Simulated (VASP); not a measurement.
# BaAu2 (P6/mmm) in VASP: further runs, part 2 of 2

VASP 6.6.1. The steps go on from the part before.

## (3) Single point, r2SCAN (2 H put on empty site 1 of 1 host cells, relaxed)

POSCAR

```
BaH2Au2
1.0
    5.0061259903      0.0000000000      0.0000000000
   -2.5030629952      4.3354322821      0.0000000000
    0.0000000000      0.0000000000      3.8854292144
Ba Au H
1 2 2
Direct
    0.0000000000      1.0000000000      0.0000000000
    0.3333333333      0.6666666667      0.5000000000
    0.6666666667      0.3333333333      0.5000000000
    0.3333333333      0.6666666667      0.0000000000
    0.6666666667      0.3333333333      0.0000000000
```

INCAR.step1

```
PREC = Accurate
ENCUT = 520
ISMEAR = 0
SIGMA = 0.1
LREAL = False
LASPH = True
NELM = 100
NBANDS = 25
GGA = PE
ALGO = Normal
EDIFF = 1E-4
LWAVE = True
LCHARG = False
```

INCAR.step2

```
PREC = Accurate
ENCUT = 520
EDIFF = 1E-6
ISMEAR = 0
SIGMA = 0.1
LREAL = False
LASPH = True
NELM = 100
ALGO = Normal
ISIF = 2
LWAVE = False
LCHARG = False
METAGGA = R2SCAN
LMIXTAU = True
NBANDS = 25
ISTART = 1
```

KPOINTS

```
Automatic mesh
0
Gamma
  6 6 8
```

Potentials or basis: VASP PAW PBE potentials, release 64 (Ba_sv, Au, H).

Launch:

```sh
$ cat potpaw_PBE.64/Ba_sv/POTCAR potpaw_PBE.64/Au/POTCAR potpaw_PBE.64/H/POTCAR > POTCAR
$ cp INCAR.step1 INCAR
$ mpirun -np 1 vasp_std > vasp.out
$ cp INCAR.step2 INCAR
$ mpirun -np 1 vasp_std > vasp.out
```

OUTCAR:

```text
PREC = Accurate
   ENCUT = 520
   EDIFF = 1E-6
   ISMEAR = 0
   LREAL = False
   LASPH = True
   NELM = 100
   ISIF = 2
   METAGGA = R2SCAN
   ISTART = 1

 ion  position               nearest neighbor table
   1  0.000  0.000  0.000-   2 3.48   3 3.48   2 3.48   3 3.48   2 3.48   2 3.48   3 3.48   3 3.48
                             3 3.48   3 3.48   2 3.48   2 3.48
   2  0.333  0.667  0.500-   4 1.94   4 1.94   3 2.89   3 2.89   3 2.89   1 3.48   1 3.48   1 3.48
                             1 3.48   1 3.48   1 3.48
   3  0.667  0.333  0.500-   5 1.94   5 1.94   2 2.89   2 2.89   2 2.89   1 3.48   1 3.48   1 3.48
                             1 3.48   1 3.48   1 3.48
   4  0.333  0.667  0.000-   2 1.94   2 1.94
   5  0.667  0.333  0.000-   3 1.94   3 1.94

  LATTYP: Found a hexagonal cell.
 ALAT       =     5.0061259903
 C/A-ratio  =     0.7761349239

  Lattice vectors:

 A1 = (   5.0061259903,   0.0000000000,   0.0000000000)
 A2 = (  -2.5030629952,   4.3354322821,   0.0000000000)
 A3 = (   0.0000000000,   0.0000000000,   3.8854292144)

Analysis of symmetry for initial positions (statically):
=====================================================================
 Subroutine PRICEL returns:
 Original cell was already a primitive cell.

 Routine SETGRP: Setting up the symmetry group for a
 hexagonal supercell.

 Subroutine GETGRP returns: Found 24 space group operations
 (whereof 24 operations were pure point group operations)
 out of a pool of 24 trial point group operations.

The static configuration has the point symmetry D_6h.

Analysis of symmetry for dynamics (positions and initial velocities):
=====================================================================
 Subroutine PRICEL returns:
 Original cell was already a primitive cell.

 Routine SETGRP: Setting up the symmetry group for a
 hexagonal supercell.

 Subroutine GETGRP returns: Found 24 space group operations
 (whereof 24 operations were pure point group operations)
 out of a pool of 24 trial point group operations.

The dynamic configuration has the point symmetry D_6h.

 Subroutine INISYM returns: Found 24 space group operations
 (whereof 24 operations are pure point group operations),
 and found     1 'primitive' translations

----------------------------------------------------------------------------------------

                                     Primitive cell

  volume of cell :      84.3283

  direct lattice vectors                    reciprocal lattice vectors
     5.006125990  0.000000000  0.000000000     0.199755260  0.115328753  0.000000000
    -2.503062995  4.335432282  0.000000000     0.000000000  0.230657507  0.000000000
     0.000000000  0.000000000  3.885429214     0.000000000  0.000000000  0.257371823

  length of vectors
     5.006125990  5.006125990  3.885429214     0.230657507  0.230657507  0.257371823

  position of ions in fractional coordinates (direct lattice)
     0.000000000  0.000000000  0.000000000
     0.333333333  0.666666667  0.500000000
     0.666666667  0.333333333  0.500000000
     0.333333333  0.666666667  0.000000000
     0.666666667  0.333333333  0.000000000

  ion indices of the primitive-cell ions
   primitive index   ion index
                 1           1
[... 32 lines left out ...]
            Coordinates               Weight
  0.000000  0.000000  0.000000      1.000000
  0.166667 -0.000000  0.000000      6.000000
  0.333333  0.000000  0.000000      6.000000
  0.500000 -0.000000  0.000000      3.000000
  0.166667  0.166667  0.000000      6.000000
  0.333333  0.166667  0.000000     12.000000
[... 16 lines left out ...]
  0.166667 -0.000000  0.375000     12.000000
  0.333333  0.000000  0.375000     12.000000
 [... further k-points ...]
   k-points           NKPTS =     35   k-points in BZ     NKDIM =     35   number of bands    NBANDS=     25
   number of dos      NEDOS =    301   number of ions     NIONS =      5
   total plane-waves  NPLWV =  48000
   dimension x,y,z NGX =    40 NGY =   40 NGZ =   30
   dimension x,y,z NGXF=    80 NGYF=   80 NGZF=   60
   ions per type =               1   2   2
   NGX,Y,Z   is equivalent  to a cutoff of  13.28, 13.28, 12.84 a.u.
   NGXF,Y,Z  is equivalent  to a cutoff of  26.57, 26.57, 25.67 a.u.
 SYSTEM =  unknown system
   PREC   = accura    normal or accurate (medium, high low for compatibility)
   ISTART =      1    job   : 0-new  1-cont  2-samecut
   ICHARG =      0    charge: 1-file 2-atom 10-const
   ISPIN  =      1    spin polarized calculation?
   LNONCOLLINEAR =      F non collinear calculations
   LSORBIT =      F    spin-orbit coupling
   LASPH  =      T    aspherical Exc in radial PAW
   ENCUT  =  520.0 eV  38.22 Ry    6.18 a.u.   9.31  9.31  7.22*2*pi/ulx,y,z
   NELM   =    100;   NELMIN=  2; NELMDL=  0     # of ELM steps
   EDIFF  = 0.1E-05   stopping-criterion for ELM
   LREAL  =      F    real-space projection
   EDIFFG = 0.1E-04   stopping-criterion for IOM
   NSW    =      0    number of steps for IOM
   IBRION =     -1    ionic relax: 0-MD 1-quasi-New 2-CG
   NFREE  =      0    steps in history (QN), initial steepest desc. (CG)
   ISIF   =      2    stress and relaxation
   ISYM   =      2    0-nonsym 1-usesym 2-fastsym
   POTIM  = 0.5000    time-step for ionic-motion
   TEBEG  =    0.0;   TEEND  =   0.0 temperature during run
   PSTRESS=    0.0 pullay stress
   NELECT =      34.0000    total number of electrons
   NUPDOWN=      -1.0000    fix difference up-down
   EMIN   =  10.00;   EMAX   =-10.00  energy-range for DOS
   EFERMI =   0.00;   METHOD = LEGACY
   ISMEAR =     0;   SIGMA  =   0.10  broadening in eV -4-tet -1-fermi 0-gaus
   EFERMI_NEDOS =   21; number of points for ismear=-14 and -15
   IALGO  =     38    algorithm
   IMIX   =      4    mixing-type and parameters
     AMIX     =   0.40;   BMIX     =  1.00
     AMIX_MAG =   1.60;   BMIX_MAG =  1.00
  volume/ion in A,a.u.               =      16.87       113.82
  Fermi-wavevector in a.u.,A,eV,Ry     =   1.209419  2.285470 19.901160  1.462694
  Thomas-Fermi vector in A             =   2.344997
   LORBIT       =      0    0 simple, 1 ext, 2 COOP (PROOUT), +10 PAW based schemes
   METAGGA = R2SCAN    functional components
   LHFCALC =     F    Hartree Fock is set to
   AEXX    =    0.0000 exact exchange contribution
   IVDW    =     0    specifies the selected vdW correction
   LEPSILON=     F    determine dielectric tensor
   LRPA    =     F    only Hartree local field effects (RPA)
 non-spin polarized calculation
 Gauss-broadening in eV      SIGMA  =   0.10
  energy-cutoff  :      520.00
  volume of cell :       84.33
 maximum number of plane-waves:      2306
 NGX is ok and might be reduce to    40
   NGX = 19   NGY = 19   NGZ = 15

 number of electron      33.9999996 magnetization

 Free energy of the ion-electron system (eV)
  ---------------------------------------------------
  ext. energy  EPLUGINS =         0.00000000
  ---------------------------------------------------
  free energy    TOTEN  =      -136.66873898 eV

  energy without entropy =     -136.66236171  energy(sigma->0) =     -136.66555034

 E-fermi :   5.3820     XC(G=0): -11.0729

 val. band max:        5.3784442423   @ k =   0.3333   0.3333   0.2500
 cond. band min:       5.4336779999   @ k =   0.5000  -0.0000   0.3750
 fundamental gap:      0.0552337576
 Fermi energy:         5.3819759322

 k-point     1 :       0.0000    0.0000    0.0000
  band No.  band energies     occupation
      1     -23.6717      2.00000
      2      -8.4750      2.00000
      3      -8.4750      2.00000
      4      -8.2156      2.00000
      5      -3.5908      2.00000
      6      -1.9073      2.00000
[... 661 lines left out ...]
     24      12.3189      0.00000
     25      12.9346      0.00000

 [... further k-points ...]

------------------------ aborting loop because EDIFF is reached ----------------------------------------

  FORCE on cell =-STRESS in cart. coord.  units (eV):
  Direction    XX          YY          ZZ          XY          YZ          ZX
  --------------------------------------------------------------------------------------
  -------------------------------------------------------------------------------------
  Total        0.2761126      0.2761126      0.2522041     -0.0000000     -0.0000000     -0.0000000
  in kB        5.2459431      5.2459431      4.7917000     -0.0000000     -0.0000000     -0.0000000
  external PRESSURE =       5.0945287 kB  Pullay stress =       0.0000000 kB

 VOLUME and BASIS-vectors are now :
 -----------------------------------------------------------------------------
  energy-cutoff  :      520.00
  volume of cell :       84.33
      direct lattice vectors                 reciprocal lattice vectors
     5.006125990  0.000000000  0.000000000     0.199755260  0.115328753  0.000000000
    -2.503062995  4.335432282  0.000000000     0.000000000  0.230657507  0.000000000
     0.000000000  0.000000000  3.885429214     0.000000000  0.000000000  0.257371823

 POSITION                                       TOTAL-FORCE (eV/Angst)
 -----------------------------------------------------------------------------------
      0.00000      0.00000      0.00000         0.000000      0.000000      0.000000
     -0.00000      2.89029      1.94271        -0.000000      0.000000      0.000000
      2.50306      1.44514      1.94271         0.000000      0.000000      0.000000
     -0.00000      2.89029      0.00000         0.000000     -0.000000      0.000000
      2.50306      1.44514      0.00000         0.000000      0.000000      0.000000
 -----------------------------------------------------------------------------------
    total drift:                                0.000000     -0.000000      0.000000

  FREE ENERGIE OF THE ION-ELECTRON SYSTEM (eV)
  ---------------------------------------------------
  free  energy   TOTEN  =      -136.6687389786 eV

  energy  without entropy=     -136.6623617092  energy(sigma->0) =     -136.66555034
```

Run time: 1.9 min. Hardware: 1 thread of Intel Xeon 6975P-C (Granite Rapids), shared host; peak memory 0.26 GiB.

What came out:

| Quantity | Value |
| --- | --- |
| Free energy | -136.6687 eV |
| Pressure | 0.5 GPa |
| Band gap on the k mesh | none (metal or under the smearing width) |

Caveat: the PAW data sets were made with another functional, which shifts forces and pressure a little. The run has no spin-orbit coupling, so splittings on Au, Ba are missing.
